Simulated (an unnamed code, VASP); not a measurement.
# Cross-check of Al2O3 (Corundum) between VASP and the unnamed code, part 2 of 2

Wanted: the spread between two codes on one cell, functional and k mesh. The cell is taken from a series of runs on this material, whose earlier steps may have relaxed, scaled, displaced or heated it; both programs get it as it stands.

VASP 6.6.1 and the unnamed code.

So far: The starting structure; VASP: dielectric response, PBEsol.

### 3. The unnamed code: dielectric response, PBEsol

Level of this step: the unnamed code beside VASP: Kohn-Sham DFT, plane waves, PBEsol (unnamed code).

The unnamed code runs on its default PAW (the set named soft_2) files.

The same cell, functional and mesh now go to the unnamed code, which takes its cutoff from its data sets.

input.yaml reads:

```yaml
crystal:
  lattice:
    - [2.38025, 1.3742379782, 4.3318666667]
    - [-2.38025, 1.3742379782, 4.3318666667]
    - [0.0, -2.7484759565, 4.3318666667]
  atoms:
    - { symbol: Al, position: [0.85216, 0.85216, 0.85216] }
    - { symbol: Al, position: [0.64784, 0.64784, 0.64784] }
    - { symbol: Al, position: [0.14784, 0.14784, 0.14784] }
    - { symbol: Al, position: [0.35216, 0.35216, 0.35216] }
    - { symbol: O, position: [0.05668, 0.75, 0.44332] }
    - { symbol: O, position: [0.75, 0.44332, 0.05668] }
    - { symbol: O, position: [0.44332, 0.05668, 0.75] }
    - { symbol: O, position: [0.94332, 0.25, 0.55668] }
    - { symbol: O, position: [0.25, 0.55668, 0.94332] }
    - { symbol: O, position: [0.55668, 0.94332, 0.25] }
kpoints:
  mp_grid: { grid: [3, 3, 3] }
scf:
  occupations: { method: fixed }
hamiltonian:
  xc: pbesol
  pseudopotentials: { kind: paw }
dielectric:
  field_mesh: kpoints
```

Started as:

```console
> dft run input.yaml --threads 4 --pin off --max-ram 16384MiB --backend cpu --events-out ev --progress --plain --runs-dir out
```

Numbers of over 12 decimals in the logs are rounded to 6 here.

Output:

```text
Engine: dft, x86_64-unknown-linux-gnu
Pseudopotentials: kind: paw
Pseudopotential: Al, paw, valence charge 3, recommended cutoff 420 eV (normal), Al.paw
Pseudopotential: O, paw, valence charge 6, recommended cutoff 420 eV (normal), O.paw
Functional definition: PBEsol
  exchange = pbesol_x
  correlation = pbesol_c
Crystal: 10 atoms, lattice volume = 85.018 Å³
Basis set: ecut = 420 eV, 1653 PW (Γ), exchange–correlation on 72×72×72 points (8 copies of the dense FFT grid, shifted against one another)
Bands: 34, of which v1, the nominal top of the filled ones, is band 24 counted from 1 (23 counted from 0)
Symmetry: 12 space group operations
k-points: 10 of 27 (irreducible under 2 space group operations, time reversal used)
Non-local potential: Al, projectors of the file, l = 0: 2, l = 1: 2, l = 2: 1
Non-local potential: O, projectors of the file, l = 0: 2, l = 1: 2, l = 2: 1
PAW form: soft (Blöchl's): semilocal exchange-correlation on the pseudo side does not see the compensation charge
PAW frozen core: Al, regenerated for the run's functional, and the local potential with it (the file was generated under x = pbe(κ = 0.804, μ = 0.219515), c = pbe(β = 0.066725))
PAW frozen core: O, regenerated for the run's functional, and the local potential with it (the file was generated under x = pbe(κ = 0.804, μ = 0.219515), c = pbe(β = 0.066725))
PAW one-centre angular grid: Al, 110 points (default); XC on 64 Gauss nodes
PAW one-centre angular grid: O, 110 points (default); XC on 64 Gauss nodes
Initial density: superposition of atomic densities (neutral atoms: chi_scale 0, normalization atom), corrected by the library's trained network
Initial wavefunctions: pseudopotential atomic-orbital guess
Functional: x = pbesol(κ = 0.804, μ = 0.123457), c = pbesol(β = 0.046)
SCF iter   1: F=—  HF=-5478.892291 eV  |F-HF|=—  |Δ(HF+E_count)|=         —  Δρ=1.61e-2  dr2=1.67e-1  ethr=1.77e-3  ⟨swp⟩=5.0  Hψ=1384  notcnv=0  defer=63
preconditioner: auto → Resta (q_TF=auto, 2.480 Å⁻¹)  ε∞=3.6  [insulator: Δε(μ)=5.999 eV  Ē_g=17.387 eV  n_scr=20 (ndim 8)  ℏωp=27.9 eV  f_vac=0.000  ε∞_Penn≈3.6]
SCF iter   2: F=—  HF=-5478.841214 eV  |F-HF|=—  |Δ(HF+E_count)|=   5.11e-2  Δρ=2.05e-3  dr2=1.59e-3  ethr=3.48e-4  ⟨swp⟩=2.5  Hψ=623  notcnv=0  defer=78
SCF iter   3: F=—  HF=-5478.841392 eV  |F-HF|=—  |Δ(HF+E_count)|=   1.78e-4  Δρ=1.11e-3  dr2=5.38e-4  ethr=3.32e-6  ⟨swp⟩=2.0  Hψ=401  notcnv=0  defer=80
SCF iter   4: F=—  HF=-5478.841474 eV  |F-HF|=—  |Δ(HF+E_count)|=   8.23e-5  Δρ=8.23e-5  dr2=4.96e-6  ethr=1.12e-6  ⟨swp⟩=2.4  Hψ=493  notcnv=0  defer=74
SCF iter   5: F=—  HF=-5478.841478 eV  |F-HF|=—  |Δ(HF+E_count)|=   3.87e-6  Δρ=1.82e-5  dr2=2.08e-7  ethr=1.03e-8  ⟨swp⟩=2.6  Hψ=564  notcnv=0  defer=49
SCF iter   6: F=—  HF=-5478.841477 eV  |F-HF|=—  |Δ(HF+E_count)|=   7.56e-7  Δρ=3.00e-6  dr2=9.95e-9  ethr=4.34e-10  ⟨swp⟩=2.8  Hψ=551  notcnv=0  defer=44
SCF iter   7: F=—  HF=-5478.841477 eV  |F-HF|=—  |Δ(HF+E_count)|=   5.52e-9  Δρ=5.49e-7  dr2=2.01e-10  ethr=2.07e-11  ⟨swp⟩=3.0  Hψ=646  notcnv=0  defer=44
SCF iter   8: F=-5478.841477 eV  HF=-5478.841477 eV  |F-HF|=1.82e-12  |Δ(HF+E_count)|=  1.03e-10  Δρ=9.16e-8  dr2=5.48e-12  ethr=1.00e-12  ⟨swp⟩=11.7  Hψ=1591  notcnv=0
SCF 1 converged in 8 iterations: F = -5478.841477 eV  dr2 = 5.48e-12
  greatest PAW one-centre occupation: 0.858 electrons in one spin orbital (limit 2), on the O atom at site 9 (counted from 0), in its partial waves of l = 0
NSCF: frozen V_eff on 10 k-points
DFPT response loops at Γ: preconditioner auto → none (the input reference at scf.mixing.eps_inf says where Resta's filter doesn't serve); β = 0.50; Broyden in place of MSR1
WARN: field response: the 3×3×3 k-mesh looks too coarse for the field response at k = (0.0000, 0.0000, 0.0000), direct gap 6.113 eV: take ε∞, Z* and everything formed from them as unconverged in the mesh. The response there varies over an interband length of 1.07 Å as this mesh's differences read it, which a coarse mesh reads short; the mesh's real-space period, 14.3 Å, is under 14 times that, 14.9 Å: field_mesh: auto, beside no phonons.dynamical_quadrupoles, solves it inside a basis that this mesh spans and, under method: fd, where it gets none, on a denser mesh; else type a denser kpoints.mp_grid, and compare
SCF converged after 8 iterations
Free energy (F): -5478.841477 eV
Harris-Foulkes:  -5478.841477 eV  (|F-HF|=1.82e-12)
Internal energy: -5478.841477 eV  (E = F + TS)
E sigma→0 (E₀):  -5478.841477 eV
Fermi energy:    7.639715 eV
--- Per-component energies (eV) ---
  E_band       = 61.354901
  E_kinetic    = 1179.625543
  E_local      = -1970.451351  (includes V_loc(G=0)·N_el)
  E_nonlocal   = 326.811044
  E_hartree    = 725.923942
  E_xc         = -606.217014
  E_vxc        = -693.090785  (∫ρ·V_xc dr)
  E_paw        = -2737.106472  (= ΣΔE_a)
  E_vpaw       = -233.402624  (= ΣTr[D̂ρ^β])
  E_aug_tail   = 0.015115  (compensation charges beyond the density's cutoff)
  E_ewald      = -2397.730569
  E_core_change = 0.288284  (= ΣΔE_core)
  E_smearing   = -0.000000  (= −TS)
  E_closure    = -0.000000  (closes the sum)
  Σ components = -5478.841477   (vs F -5478.841477, Δ=0.00e0)
--- Band table (eV; the first three rows and the last of 10) ---
  k-point 0: bands = [... 20 lower, 7.1349, 7.5964, 7.5964, 7.6397, 13.7524, 16.6302, 18.3087, 19.0213, ... 6 higher]
  k-point 1: bands = [... 20 lower, 6.7845, 7.0810, 7.4046, 7.4509, 15.6995, 17.3255, 17.6576, 18.0476, ... 6 higher]
  k-point 2: bands = [... 20 lower, 6.7845, 7.0810, 7.4046, 7.4509, 15.6995, 17.3255, 17.6576, 18.0476, ... 6 higher]
  k-point 9: bands = [... 20 lower, 6.6143, 6.7605, 6.9803, 7.0188, 17.1056, 17.3633, 17.7172, 18.1432, ... 6 higher]
--- Dielectric response (ions clamped): 2 representative field directions + reference, on 10 of 27 k-points (Σ response iterations 15) ---
  k mesh reduced under 2 symmetry operations, with k and −k counted as one. Each operation leaves every solved perturbation unchanged. A smaller set is not considered because the run solves the response to a homogeneous field
  ε∞ (high-frequency dielectric tensor):
        3.262968     0.000000     0.000000
        0.000000     3.262968     0.000000
        0.000000     0.000000     3.240826
  Born effective charges Z* (e; rows j = field, columns β = displacement):
    site 0:
         2.97671    0.03174    0.00000
        -0.03174    2.97671    0.00000
        -0.00000    0.00000    2.94368
    site 1:
         2.97671   -0.03174   -0.00000
         0.03174    2.97671    0.00000
         0.00000    0.00000    2.94368
    site 2:
         2.97671    0.03174    0.00000
        -0.03174    2.97671    0.00000
        -0.00000    0.00000    2.94368
    site 3:
         2.97671   -0.03174   -0.00000
         0.03174    2.97671    0.00000
         0.00000    0.00000    2.94368
    site 4:
        -1.93451   -0.08654    0.23369
        -0.08654   -2.03443   -0.13492
         0.31497   -0.18185   -1.96245
    site 5:
        -1.93451    0.08654   -0.23369
         0.08654   -2.03443   -0.13492
        -0.31497   -0.18185   -1.96245
    site 6:
        -2.08439   -0.00000   -0.00000
        -0.00000   -1.88455    0.26984
         0.00000    0.36370   -1.96245
    site 7:
        -1.93451   -0.08654    0.23369
        -0.08654   -2.03443   -0.13492
         0.31497   -0.18185   -1.96245
    site 8:
        -1.93451    0.08654   -0.23369
         0.08654   -2.03443   -0.13492
        -0.31497   -0.18185   -1.96245
    site 9:
        -2.08439    0.00000   -0.00000
        -0.00000   -1.88455    0.26984
         0.00000    0.36370   -1.96245
  Z* charge neutrality: 6.959e-5 e pre-enforcement
  k-mesh period / interband length: 14.3 Å / 1.07 Å = 13.41 at k = (0.0000, 0.0000, 0.0000), direct gap 6.113 eV — UNDER 14: by this measure the k-mesh is too coarse for the response
```

It took 6.3 s on 4 threads of Intel Xeon Platinum 8259CL at 2.50GHz (Skylake/Cascade Lake), shared host; peak memory 0.5 GiB.

### 4. Comparison

Known differences besides the potentials themselves: fixed occupations in the unnamed code, narrow Gaussian smearing in VASP; the cutoff is 420 eV in the unnamed code and 520 eV in VASP; the unnamed code makes its cores anew for this functional, VASP keeps those of its PBE data sets. Total energies have different zeros and are not compared.

The two programs side by side:

| quantity | unnamed code | VASP | difference |
| --- | --- | --- | --- |
| ε∞ xx | 3.26 | 3.29 | -0.68 % |
| ε∞ yy | 3.26 | 3.29 | -0.68 % |
| ε∞ zz | 3.24 | 3.25 | -0.25 % |

### 5. Summary of results

| Item | Value |
| --- | --- |
| difference in ε∞ xx (dielectric response, PBEsol) | -0.68 % |

**Reading.** The difference in ε∞ xx is -0.68 % (dielectric response, PBEsol), within the 5 % picked in this series as the mark of a large difference. How closely two codes agree says nothing of how well the functional describes the real material.

[Lines on the potential files, build, host, timing and source positions are cut from VASP's logs without a mark.]

[Logs are printed without paths, hosts, clocks, repeated set-up lines and the standing remarks that a program may print on its own settings, such as how far it seeks lower states.]

[Hosts, paths, dates, database ids (printed as entryN), source tags and the programs' standing remarks are cut or masked in the printed files.]

[VASP runs that did not converge can be left out without a line of their own.]
